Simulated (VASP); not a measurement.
# GaN in VASP: notebook

Runs on GaN. Level: PBE. Tasks: single point.

Program: VASP 6.6.1. These are calculated values, not measurements. Logs are shortened: lines on timing, memory, paths and dates and some standing lists are left out, and cuts for length are marked.

**1. The cell of the first run**

The typed cell holds 8 atoms: a = 3.219 Å, b = 3.219 Å, c = 10.487 Å, α = 90.00°, β = 90.00°, γ = 120.00°.

**2. Single point, PBE**

Input file INCAR:

```
SYSTEM = GaN
  PREC = Accurate
  ENCUT = 520
  EDIFF = 1E-6
  ISMEAR = -1
  SIGMA = 0.01
  LREAL = .False.
  LASPH = .True.
  NELM = 60
  ALGO = Normal
  ISIF = 2
  LWAVE = .False.
  LCHARG = .True.
  GGA = PE
  LELF = .True.
  LVHAR = .True.
  NBANDS = 46
```

Input file KPOINTS:

```
Automatic mesh
0
Gamma
  2 2 1
  0.25 0.25 0.25
```

Input file POSCAR:

```
GaN
1.0
    3.2186213444      0.0000000003      0.0000000000
   -1.6093106744      2.7874078503      0.0000000000
    0.0000000000      0.0000000000     10.4870679900
Ga N
4 4
Direct
    0.6686631883      0.3312146125      0.2493280882
    0.3312146125      0.6686631883      0.4993280882
    0.6686631883      0.3312146125      0.7493280882
    0.3312146125      0.6686631883      0.9993280882
    0.6652205912      0.3349016080      0.4381719118
    0.3349016080      0.6652205912      0.1881719118
    0.6652205912      0.3349016080      0.9381719118
    0.3349016080      0.6652205912      0.6881719118
```

Potentials or basis: VASP PAW PBE potentials, release 64 (Ga_d, N).

Run with:

```
$ cat potpaw_PBE.64/Ga_d/POTCAR potpaw_PBE.64/N/POTCAR > POTCAR
$ mpirun -np 1 vasp_std > vasp.out
```

OUTCAR:

```text
SYSTEM = GaN
   PREC = Accurate
   ENCUT = 520
   EDIFF = 1E-6
   ISMEAR = -1
   LREAL = .False.
   LASPH = .True.
   NELM = 60
   ISIF = 2
   GGA = PE

 ion  position               nearest neighbor table
   1  0.669  0.331  0.249-   6 1.96   6 1.96   6 1.97   5 1.98
   2  0.331  0.669  0.499-   5 1.96   5 1.96   5 1.97   8 1.98
   3  0.669  0.331  0.749-   8 1.96   8 1.96   8 1.97   7 1.98
   4  0.331  0.669  0.999-   7 1.96   7 1.96   7 1.97   6 1.98
   5  0.665  0.335  0.438-   2 1.96   2 1.96   2 1.97   1 1.98
   6  0.335  0.665  0.188-   1 1.96   1 1.96   1 1.97   4 1.98
   7  0.665  0.335  0.938-   4 1.96   4 1.96   4 1.97   3 1.98
   8  0.335  0.665  0.688-   3 1.96   3 1.96   3 1.97   2 1.98

  LATTYP: Found a hexagonal cell.
 ALAT       =     3.2186213444
 C/A-ratio  =     3.2582484449

  Lattice vectors:

 A1 = (   3.2186213444,   0.0000000003,   0.0000000000)
 A2 = (  -1.6093106744,   2.7874078503,   0.0000000000)
 A3 = (   0.0000000000,   0.0000000000,  10.4870679900)

Analysis of symmetry for initial positions (statically):
=====================================================================
 Subroutine PRICEL returns following result:

  LATTYP: Found a hexagonal cell.
 ALAT       =     3.2186213444
 C/A-ratio  =     1.6291242224

  Lattice vectors:

 A1 = (   3.2186213444,   0.0000000003,   0.0000000000)
 A2 = (  -1.6093106744,   2.7874078503,   0.0000000000)
 A3 = (   0.0000000000,   0.0000000000,   5.2435339950)

   2 primitive cells build up your supercell.

 Routine SETGRP: Setting up the symmetry group for a
 hexagonal supercell.

 Subroutine GETGRP returns: Found  2 space group operations
 (whereof  1 operations were pure point group operations)
 out of a pool of 24 trial point group operations.

The static configuration has the point symmetry C_1 .
 The point group associated with its full space group is C_1h.

Analysis of symmetry for dynamics (positions and initial velocities):
=====================================================================
 Subroutine PRICEL returns following result:

  LATTYP: Found a hexagonal cell.
 ALAT       =     3.2186213444
 C/A-ratio  =     1.6291242224

  Lattice vectors:

 A1 = (   3.2186213444,   0.0000000003,   0.0000000000)
 A2 = (  -1.6093106744,   2.7874078503,   0.0000000000)
 A3 = (   0.0000000000,   0.0000000000,   5.2435339950)

   2 primitive cells build up your supercell.

 Routine SETGRP: Setting up the symmetry group for a
 hexagonal supercell.

 Subroutine GETGRP returns: Found  2 space group operations
 (whereof  1 operations were pure point group operations)
 out of a pool of 24 trial point group operations.

The dynamic configuration has the point symmetry C_1 .
 The point group associated with its full space group is C_1h.

 Subroutine INISYM returns: Found  2 space group operations
 (whereof  1 operations are pure point group operations),
 and found     2 'primitive' translations

----------------------------------------------------------------------------------------

                                     Primitive cell

  volume of cell :      47.0429

  direct lattice vectors                    reciprocal lattice vectors
     3.218621344  0.000000000  0.000000000     0.310692030  0.179378127  0.000000000
    -1.609310674  2.787407850  0.000000000    -0.000000000  0.358756254  0.000000000
     0.000000000  0.000000000  5.243533995     0.000000000  0.000000000  0.190711074

  length of vectors
     3.218621344  3.218621346  5.243533995     0.358756255  0.358756254  0.190711074

  position of ions in fractional coordinates (direct lattice)
     0.668663188  0.331214612  0.498656176
     0.331214612  0.668663188  0.998656176
     0.665220591  0.334901608  0.876343824
     0.334901608  0.665220591  0.376343824

  ion indices of the primitive-cell ions
   primitive index   ion index
                 1           1
                 2           2
                 3           5
                 4           6

----------------------------------------------------------------------------------------

 KPOINTS: Automatic mesh

Automatic generation of k-mesh.
 Grid dimensions read from file:
 generate k-points for:    2    2    1

 Generating k-lattice:

  Cartesian coordinates                     Fractional coordinates (reciprocal lattice)
     0.155346015  0.089689064  0.000000000     0.500000000  0.000000000  0.000000000
    -0.000000000  0.179378127  0.000000000    -0.000000000  0.500000000  0.000000000
     0.000000000  0.000000000  0.095355537     0.000000000  0.000000000  1.000000000

  Length of vectors
     0.179378127  0.179378127  0.095355537

  Shift w.r.t. Gamma in fractional coordinates (k-lattice)
     0.250000000  0.250000000  0.250000000

 Subroutine IBZKPT returns following result:
 ===========================================

 Found     14 irreducible k-points:

 Following reciprocal coordinates:
            Coordinates               Weight
  0.125000  0.125000  0.250000      2.000000
 -0.125000  0.250000  0.250000      4.000000
 -0.250000  0.125000  0.250000      4.000000
 -0.125000 -0.125000  0.250000      2.000000
 -0.375000  0.125000  0.250000      4.000000
 -0.125000 -0.250000  0.250000      4.000000
  0.250000 -0.375000  0.250000      4.000000
  0.375000 -0.125000  0.250000      4.000000
  0.125000  0.250000  0.250000      4.000000
 -0.250000  0.375000  0.250000      4.000000
 -0.375000 -0.375000  0.250000      2.000000
  0.375000  0.250000  0.250000      4.000000
 -0.250000 -0.375000  0.250000      4.000000
  0.375000  0.375000  0.250000      2.000000
   k-points           NKPTS =     14   k-points in BZ     NKDIM =     14   number of bands    NBANDS=     46
   number of dos      NEDOS =    301   number of ions     NIONS =      8
   total plane-waves  NPLWV =  46080
   dimension x,y,z NGX =    24 NGY =   24 NGZ =   80
   dimension x,y,z NGXF=    48 NGYF=   48 NGZF=  160
   ions per type =               4   4
   NGX,Y,Z   is equivalent  to a cutoff of  12.40, 12.40, 12.68 a.u.
   NGXF,Y,Z  is equivalent  to a cutoff of  24.79, 24.79, 25.36 a.u.
 SYSTEM =  GaN
   PREC   = accura    normal or accurate (medium, high low for compatibility)
   ISTART =      0    job   : 0-new  1-cont  2-samecut
   ICHARG =      2    charge: 1-file 2-atom 10-const
   ISPIN  =      1    spin polarized calculation?
   LNONCOLLINEAR =      F non collinear calculations
   LSORBIT =      F    spin-orbit coupling
   LASPH  =      T    aspherical Exc in radial PAW
   ENCUT  =  520.0 eV  38.22 Ry    6.18 a.u.   5.98  5.98 19.50*2*pi/ulx,y,z
   NELM   =     60;   NELMIN=  2; NELMDL= -5     # of ELM steps
   EDIFF  = 0.1E-05   stopping-criterion for ELM
   LREAL  =      F    real-space projection
   EDIFFG = 0.1E-04   stopping-criterion for IOM
   NSW    =      0    number of steps for IOM
   IBRION =     -1    ionic relax: 0-MD 1-quasi-New 2-CG
   NFREE  =      0    steps in history (QN), initial steepest desc. (CG)
   ISIF   =      2    stress and relaxation
   ISYM   =      2    0-nonsym 1-usesym 2-fastsym
   POTIM  = 0.5000    time-step for ionic-motion
   TEBEG  =    0.0;   TEEND  =   0.0 temperature during run
   PSTRESS=    0.0 pullay stress
   NELECT =      72.0000    total number of electrons
   NUPDOWN=      -1.0000    fix difference up-down
   EMIN   =  10.00;   EMAX   =-10.00  energy-range for DOS
   EFERMI =   0.00;   METHOD = LEGACY
   ISMEAR =    -1;   SIGMA  =   0.01  broadening in eV -4-tet -1-fermi 0-gaus
   EFERMI_NEDOS =   21; number of points for ismear=-14 and -15
   IALGO  =     38    algorithm
   IMIX   =      4    mixing-type and parameters
     AMIX     =   0.40;   BMIX     =  1.00
     AMIX_MAG =   1.60;   BMIX_MAG =  1.00
  volume/ion in A,a.u.               =      11.76        79.37
  Fermi-wavevector in a.u.,A,eV,Ry     =   1.497422  2.829717 30.507965  2.242272
  Thomas-Fermi vector in A             =   2.609312
   LORBIT       =      0    0 simple, 1 ext, 2 COOP (PROOUT), +10 PAW based schemes
   GGA     = PE    functional components
   LHFCALC =     F    Hartree Fock is set to
   AEXX    =    0.0000 exact exchange contribution
   IVDW    =     0    specifies the selected vdW correction
   LEPSILON=     F    determine dielectric tensor
   LRPA    =     F    only Hartree local field effects (RPA)
 non-spin polarized calculation
  energy-cutoff  :      520.00
  volume of cell :       94.09
 maximum number of plane-waves:      2552
   NGX = 11   NGY = 11   NGZ = 39

 number of electron      71.9999943 magnetization

 Free energy of the ion-electron system (eV)
  ---------------------------------------------------
  ext. energy  EPLUGINS =         0.00000000
  ---------------------------------------------------
  free energy    TOTEN  =       -49.62433731 eV

  energy without entropy =      -49.62433731  energy(sigma->0) =      -49.62433731

 E-fermi :   4.6776     XC(G=0): -11.5303

 val. band max:        4.4157505300   @ k =   0.1250   0.1250   0.2500
 cond. band min:       8.9096956498   @ k =  -0.1250   0.2500   0.2500
 fundamental gap:      4.4939451198
 Fermi energy:         4.6775604533

 k-point     1 :       0.1250    0.1250    0.2500
  band No.  band energies     occupation
      1     -10.3790      2.00000
      2     -10.1663      2.00000
      3      -9.9528      2.00000
      4      -9.8705      2.00000
      5      -8.3523      2.00000
      6      -8.3442      2.00000
[... 38 lines left out ...]
     45      14.4434      0.00000
     46      15.0457      0.00000

 k-point     2 :      -0.1250    0.2500    0.2500
  band No.  band energies     occupation
      1     -10.3798      2.00000
      2     -10.1668      2.00000
      3      -9.9533      2.00000
      4      -9.8710      2.00000
      5      -8.3506      2.00000
      6      -8.3464      2.00000
[... 580 lines left out ...]
 k-point    14 :       0.3750    0.3750    0.2500
  band No.  band energies     occupation
      1      -9.8588      2.00000
      2      -9.8122      2.00000
      3      -9.8042      2.00000
      4      -9.7898      2.00000
      5      -8.3728      2.00000
      6      -8.3089      2.00000
[... 38 lines left out ...]
     45      13.8080      0.00000
     46      13.8418      0.00000

------------------------ aborting loop because EDIFF is reached ----------------------------------------

  FORCE on cell =-STRESS in cart. coord.  units (eV):
  Direction    XX          YY          ZZ          XY          YZ          ZX
  --------------------------------------------------------------------------------------
  -------------------------------------------------------------------------------------
  Total       -0.9681001     -0.9305583      0.6020475      0.0325122      0.0065204      0.0037645
  in kB      -16.4856615    -15.8463660     10.2521956      0.5536462      0.1110347      0.0641058
  external PRESSURE =      -7.3599440 kB  Pullay stress =       0.0000000 kB

 VOLUME and BASIS-vectors are now :
 -----------------------------------------------------------------------------
  energy-cutoff  :      520.00
  volume of cell :       94.09
      direct lattice vectors                 reciprocal lattice vectors
     3.218621344  0.000000000  0.000000000     0.310692030  0.179378127  0.000000000
    -1.609310674  2.787407850  0.000000000    -0.000000000  0.358756254  0.000000000
     0.000000000  0.000000000 10.487067990     0.000000000  0.000000000  0.095355537

 POSITION                                       TOTAL-FORCE (eV/Angst)
 -----------------------------------------------------------------------------------
      1.61915      0.92323      2.61472        -0.049642      0.034003     -0.007260
     -0.01003      1.86384      5.23649         0.054269     -0.025989     -0.007260
      1.61915      0.92323      7.85825        -0.049642      0.034003     -0.007260
     -0.01003      1.86384     10.48002         0.054269     -0.025989     -0.007260
      1.60213      0.93351      4.59514        -0.003291     -0.003443      0.007260
      0.00737      1.85424      1.97337        -0.001336     -0.004571      0.007260
      1.60213      0.93351      9.83867        -0.003291     -0.003443      0.007260
      0.00737      1.85424      7.21691        -0.001336     -0.004571      0.007260
 -----------------------------------------------------------------------------------
    total drift:                               -0.000046     -0.000080     -0.002811

  FREE ENERGIE OF THE ION-ELECTRON SYSTEM (eV)
  ---------------------------------------------------
  free  energy   TOTEN  =       -49.6243373112 eV

  energy  without entropy=      -49.6243373112  energy(sigma->0) =      -49.62433731
```

Wall time 65 s (1 thread of AMD EPYC 7R13 (Zen 3), shared host); peak memory 0.19 GiB.

What came out:

* Free energy: -49.6243 eV
* Pressure: -0.7 GPa
* Largest force: 0.061 eV/Å
* Band gap on the k mesh: 4.49 eV

Forces on the atoms (eV/Å):
```
Ga  -0.050  0.034 -0.007
Ga   0.054 -0.026 -0.007
Ga  -0.050  0.034 -0.007
Ga   0.054 -0.026 -0.007
N   -0.003 -0.003  0.007
N   -0.001 -0.005  0.007
N   -0.003 -0.003  0.007
N   -0.001 -0.005  0.007
```

Caveat: the k points lie up to 1.13 Å⁻¹ apart; a shifted mesh leaves out Γ, where band edges can lie.

**3. Single point, PBE**

Input file INCAR:

```
SYSTEM = GaN
  ALGO = Normal
  EDIFF = 1E-7
  ENCUT = 520
  GGA = PE
  ISIF = 2
  ISMEAR = -1
  LASPH = .TRUE.
  LCHARG = .FALSE.
  LREAL = Auto
  LWAVE = .FALSE.
  NBANDS = 86
  NELM = 80
  PREC = Accurate
  SIGMA = 0.01
```

Input file KPOINTS:

```
Automatic mesh
0
Gamma
  1 1 2
  0.25 0.25 0.25
```

Input file POSCAR:

```
GaN
1.0
    6.4372426888      0.0000000007      0.0000000000
   -3.2186213488      5.5748157007      0.0000000000
    0.0000000000      0.0000000000      5.2435339950
Ga N
8 8
Direct
    0.3343315942      0.1656073062      0.4986561764
    0.1656073062      0.3343315942      0.9986561764
    0.3343315942      0.6656073062      0.4986561764
    0.1656073062      0.8343315942      0.9986561764
    0.8343315942      0.1656073062      0.4986561764
    0.6656073062      0.3343315942      0.9986561764
    0.8343315942      0.6656073062      0.4986561764
    0.6656073062      0.8343315942      0.9986561764
    0.3326102956      0.1674508040      0.8763438236
    0.1674508040      0.3326102956      0.3763438236
    0.3326102956      0.6674508040      0.8763438236
    0.1674508040      0.8326102956      0.3763438236
    0.8326102956      0.1674508040      0.8763438236
    0.6674508040      0.3326102956      0.3763438236
    0.8326102956      0.6674508040      0.8763438236
    0.6674508040      0.8326102956      0.3763438236
```

Potentials or basis: VASP PAW PBE potentials, release 64 (Ga_d, N).

Run with:

```
$ cat potpaw_PBE.64/Ga_d/POTCAR potpaw_PBE.64/N/POTCAR > POTCAR
$ mpirun -np 1 vasp_std > vasp.out
```

Wall time 10 min (1 thread of AMD EPYC 7R13 (Zen 3), shared host); peak memory 0.3 GiB.

The run converged. Its results:

* Free energy: -99.2541 eV
* Pressure: -0.8 GPa
* Largest force: 0.062 eV/Å
* Band gap on the k mesh: 4.49 eV

Forces on the atoms (eV/Å):
```
Ga  -0.051  0.035 -0.007
Ga   0.056 -0.027 -0.007
Ga  -0.051  0.035 -0.007
Ga   0.056 -0.027 -0.007
Ga  -0.051  0.035 -0.007
Ga   0.056 -0.027 -0.007
Ga  -0.051  0.035 -0.007
Ga   0.056 -0.027 -0.007
N   -0.003 -0.004  0.007
N   -0.001 -0.005  0.007
N   -0.003 -0.004  0.007
N   -0.001 -0.005  0.007
N   -0.003 -0.004  0.007
N   -0.001 -0.005  0.007
N   -0.003 -0.004  0.007
N   -0.001 -0.005  0.007
```

Stress tensor (GPa, compression positive):
```
-1.69  0.06  0.01
 0.06 -1.63  0.01
 0.01  0.01  0.97
```

Levels at points of the mesh, in eV from the valence-band top:
```csv
k point,band 69,band 70,band 71,band 72,band 73,band 74,band 75,band 76
"(0.25, 0.25, 0.12)",-0.52,-0.52,-0.10,0.00,4.50,5.51,5.51,6.05
```

Caveat: the k points lie up to 1.13 Å⁻¹ apart; a shifted mesh leaves out Γ, where band edges can lie.
